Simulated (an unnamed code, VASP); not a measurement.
# Cross-check of Sn4Pd between VASP and the unnamed code, part 3 of 3

Wanted: the spread between two codes on one cell, functional and k mesh. The cell is taken from a series of VASP runs on this material, whose earlier steps may have relaxed, scaled or displaced it; both programs get it as it stands.

VASP 6.6.1 and the unnamed code.

So far. Step 3 (unnamed code: single point, PBE with D3(BJ)): The run ends at a pressure of 0.04 GPa, with forces up to 0.040 eV/Å.

## 5. VASP: band structure, PBE with D3(BJ), spin-orbit coupling (continued)

Level of this step: PBE with D3(BJ), spin-orbit coupling; plane waves and PAW (Sn_d, Pd) (VASP).

Numbers of over 12 decimals in the logs are rounded to 6 here.

From OUTCAR (step 5):

```text
 Edisp (eV)   -4.36969

  Total       0.54039    -0.30531    -0.09065     0.00000     0.00000     0.00000
  in kB       3.64765    -2.06084    -0.61187     0.00000     0.00000     0.00000
  external pressure =        0.32 kB  Pullay stress =        0.00 kB

 POSITION                                       TOTAL-FORCE (eV/Angst)
 -----------------------------------------------------------------------------------
      1.10011      1.48240      5.25968        -0.023714     -0.048693     -0.038917
      5.37552      1.48240      1.07547         0.023714     -0.048693      0.038917
      4.33793      1.48240      4.24304        -0.023714     -0.048693      0.038917
      2.13770      1.48240      2.09211         0.023714     -0.048693     -0.038917
      2.13770     -1.48240      4.24304         0.023714      0.048693      0.038917
      4.33793     -1.48240      2.09211        -0.023714      0.048693     -0.038917
      5.37552     -1.48240      5.25968         0.023714      0.048693     -0.038917
      1.10011     -1.48240      1.07547        -0.023714      0.048693      0.038917
      3.23782      0.00000      0.00000        -0.000000      0.000000      0.000000
      0.00000      0.00000      3.16757        -0.000000      0.000000      0.000000
 -----------------------------------------------------------------------------------
    total drift:                                0.000000      0.000000      0.000000

  FREE ENERGIE OF THE ION-ELECTRON SYSTEM (eV)
  ---------------------------------------------------
  free  energy   TOTEN  =       -48.2469392523 eV

  energy  without entropy=      -48.2423752445  energy(sigma->0) =      -48.24541792

 magnetization (x)
# of ion       s       p       d       tot
------------------------------------------
    1       -0.000  -0.000   0.000  -0.000
    2        0.000   0.000  -0.000   0.000
    3        0.000   0.000  -0.000   0.000
    4       -0.000  -0.000   0.000  -0.000
    5       -0.000  -0.000   0.000  -0.000
    6        0.000   0.000  -0.000   0.000
    7        0.000   0.000  -0.000   0.000
    8       -0.000  -0.000   0.000  -0.000
    9        0.000   0.000   0.000   0.000
   10        0.000   0.000   0.000   0.000
--------------------------------------------------
tot          0.000  -0.000   0.000   0.000

 magnetization (y)
# of ion       s       p       d       tot
------------------------------------------
    1       -0.000   0.000  -0.000  -0.000
    2       -0.000   0.000  -0.000  -0.000
    3        0.000  -0.000   0.000   0.000
    4        0.000  -0.000   0.000   0.000
    5       -0.000   0.000  -0.000  -0.000
    6       -0.000   0.000  -0.000  -0.000
    7        0.000  -0.000   0.000   0.000
    8        0.000  -0.000   0.000   0.000
    9        0.000   0.000   0.000   0.000
   10        0.000   0.000   0.000   0.000
--------------------------------------------------
tot         -0.000  -0.000   0.000  -0.000

 magnetization (z)
# of ion       s       p       d       tot
------------------------------------------
    1       -0.000   0.000  -0.000  -0.000
    2        0.000  -0.000   0.000   0.000
    3       -0.000   0.000  -0.000  -0.000
    4        0.000  -0.000   0.000   0.000
    5       -0.000   0.000  -0.000  -0.000
    6        0.000  -0.000   0.000   0.000
    7       -0.000   0.000  -0.000  -0.000
    8        0.000  -0.000   0.000   0.000
    9        0.000   0.000   0.000   0.000
   10        0.000   0.000   0.000   0.000
--------------------------------------------------
tot          0.000  -0.000   0.000  -0.000

[... 1 part as in an earlier step ...]

[... 2 further parts left out ...]
[key lines of the parts left out:]
E-fermi :   8.8488
```

The run ends at a pressure of 0.03 GPa, with forces up to 0.067 eV/Å.

## 6. The unnamed code: band structure, PBE with D3(BJ), spin-orbit coupling

The same cell, functional, mesh and smearing now go to the unnamed code, which takes its cutoff from its data sets.

The cell is taken from a series of VASP runs on this material, whose earlier steps may have relaxed, scaled or displaced it; both programs get it as it stands.

Input file input.yaml:

```yaml
crystal:
  lattice:
    - [3.23781762, -5.78584988, 0.0]
    - [3.23781762, 5.78584988, 0.0]
    - [0.0, 0.0, 6.33514118]
  atoms:
    - { symbol: Sn, position: [0.041779275, 0.29799061, 0.830238114] }
    - { symbol: Sn, position: [0.70200939, 0.958220725, 0.169761886] }
    - { symbol: Sn, position: [0.541779275, 0.79799061, 0.669761886] }
    - { symbol: Sn, position: [0.20200939, 0.458220725, 0.330238114] }
    - { symbol: Sn, position: [0.458220725, 0.20200939, 0.669761886] }
    - { symbol: Sn, position: [0.79799061, 0.541779275, 0.330238114] }
    - { symbol: Sn, position: [0.958220725, 0.70200939, 0.830238114] }
    - { symbol: Sn, position: [0.29799061, 0.041779275, 0.169761886] }
    - { symbol: Pd, position: [0.5, 0.5, 0.0] }
    - { symbol: Pd, position: [0.0, 0.0, 0.5] }
hamiltonian:
  xc: pbe
  pseudopotentials: { kind: paw_fr }
  dispersion: d3bj
magnetization:
  noncollinear: true
  spin_orbit: true
kpoints:
  mp_grid: { grid: [3, 3, 3] }
  band_path:
    path:
      - [0.0, 0.0, 0.0]
      - [0.11938, 0.11938, 0.0]
      - [0.2686, 0.2686, 0.0]
      - [0.2686, 0.35951, 0.0]
      - [0.11938, 0.43756, 0.0]
      - [0.0, 0.5, 0.0]
      - [0.0, 0.5, 0.22727]
      - [0.0, 0.5, 0.45455]
      - [0.08953, 0.45317, 0.5]
      - [0.23876, 0.37512, 0.5]
      - [0.29845, 0.29845, 0.5]
      - [0.14922, 0.14922, 0.5]
      - [0.0, 0.0, 0.5]
      - [0.0, 0.0, 0.31818]
      - [0.0, 0.0, 0.09091]
      - [-0.04545, 0.04545, 0.0]
      - [-0.27273, 0.27273, 0.0]
      - [-0.5, 0.5, 0.0]
      - [-0.43756, 0.56244, 0.0]
      - [-0.35951, 0.64049, 0.0]
      - [-0.32829, 0.67171, 0.09091]
      - [-0.32829, 0.67171, 0.31818]
      - [-0.32829, 0.67171, 0.5]
      - [-0.40634, 0.59366, 0.5]
      - [-0.48439, 0.51561, 0.5]
      - [-0.5, 0.5, 0.36364]
      - [-0.5, 0.5, 0.13636]
      - [-0.04545, 0.04545, 0.5]
      - [-0.27273, 0.27273, 0.5]
      - [-0.5, 0.5, 0.5]
    npoints: 1
scf:
  occupations: { method: methfessel_paxton, width: 0.2 }
  n_extra_bands: 22
output:
  forces: true
  stress: true
  eigenvalues: true
  write_density: true
  write_potential: true
  elf: true
  volumetric_format: npy
```

Launch:

```bash
$ dft run input.yaml --threads 4 --pin off --max-ram 9216MiB --backend cpu --events-out ev --progress --plain --runs-dir out
```

The log of the run:

```text
[...]
non-collinear run that drives no moment, with spin-orbit: no starting moment large enough to seed its density (crystal.atoms[].spin), no starting occupations that ask for one, no magnetisation constraint and no magnetic field, so the semilocal B_xc is pinned to zero
Crystal: 10 atoms, lattice volume = 237.359 Å³
[...]
k-point 1: bands = [... 144 lower, 10.5293, 10.5293, 13.1003, 13.1003, 13.6394, 13.6394, 13.9012, 13.9012, ... 18 higher]
  k-point 2: bands = [... 144 lower, 11.7342, 11.7342, 12.5166, 12.5166, 12.5358, 12.5358, 13.1159, 13.1159, ... 18 higher]
  k-point 7: bands = [... 144 lower, 11.8218, 11.8218, 12.5811, 12.5811, 12.6622, 12.6622, 13.1471, 13.1471, ... 18 higher]
[key lines of the parts left out:]
SCF converged after 12 iterations
Magnetization: |M| = 0.0000 μB,  M = (+0.0000, +0.0000, +0.0000) μB
Free energy (F): -62167.251285 eV
Fermi energy:    12.625183 eV
P = ⅓ Tr σ = 0.1012 GPa (1.012 kbar)
```

The job ended after 2.7 min (4 threads of Arm Neoverse V1, shared host; peak memory 3.2 GiB).

## 7. Side by side

What differs besides the data sets and the points named for the pairs above, as far as they apply: spin-orbit coupling enters by fully relativistic files in the unnamed code and inside the spheres in VASP; the data sets hold 148 valence electrons in the unnamed code (fully relativistic PAW (standard-fr) files) and 132 in VASP. Total energies have different zeros and are not compared.

The two programs side by side:

```
                                        quantity  unnamed  VASP  difference
                                  pressure (GPa)    0.10  0.03       +0.07
pressure without the unnamed code's Pulay correction (GPa)    0.05  0.03       +0.02
```

Forces (eV/Å; atoms numbered as in POSCAR):

```
atom         unnamed x, y, z            VASP x, y, z
 Sn1  -0.023, -0.052, -0.039  -0.024, -0.049, -0.039
 Sn2    0.023, -0.052, 0.039    0.024, -0.049, 0.039
 Sn3   -0.023, -0.052, 0.039   -0.024, -0.049, 0.039
 Sn4   0.023, -0.052, -0.039   0.024, -0.049, -0.039
 Sn5     0.023, 0.052, 0.039     0.024, 0.049, 0.039
 Sn6   -0.023, 0.052, -0.039   -0.024, 0.049, -0.039
 Sn7    0.023, 0.052, -0.039    0.024, 0.049, -0.039
 Sn8    -0.023, 0.052, 0.039    -0.024, 0.049, 0.039
 Pd9     0.000, 0.000, 0.000     0.000, 0.000, 0.000
Pd10     0.000, 0.000, 0.000     0.000, 0.000, 0.000
```

The forces differ by 1.5 meV/Å r.m.s., which is 4.5 % of the r.m.s. force of 0.03 eV/Å (both taken over all components). Levels from 3 eV below to 2 eV above the Fermi level differ by 2 meV r.m.s. and 7 meV at most; each VASP level is matched to the nearest of the unnamed code, which flatters the figure a little. The unnamed code's pressure holds a Pulay correction of 0.05 GPa; VASP's holds none.

## 8. Results

```json
{"difference in pressure (single point, PBE with D3(BJ))": "0.12 GPa", "r.m.s. difference of levels near the Fermi level (band structure, PBE with D3(BJ), spin-orbit coupling)": "1.8 meV"}
```

The difference in pressure is 0.12 GPa (single point, PBE with D3(BJ)), within the 1 GPa picked in this series as the mark of a large difference. Such differences can come from data sets, numerical settings and the points named under the comparisons, not from the functional's error against experiment.

[Lines on the potential files, build, host, timing and source positions are cut from VASP's logs without a mark.]

[Logs are printed without paths, hosts, clocks, repeated set-up lines and the standing remarks that a program may print on its own settings, such as how far it seeks lower states.]

[Hosts, paths, dates, database ids (printed as entryN), source tags and the programs' standing remarks are cut or masked in the printed files.]
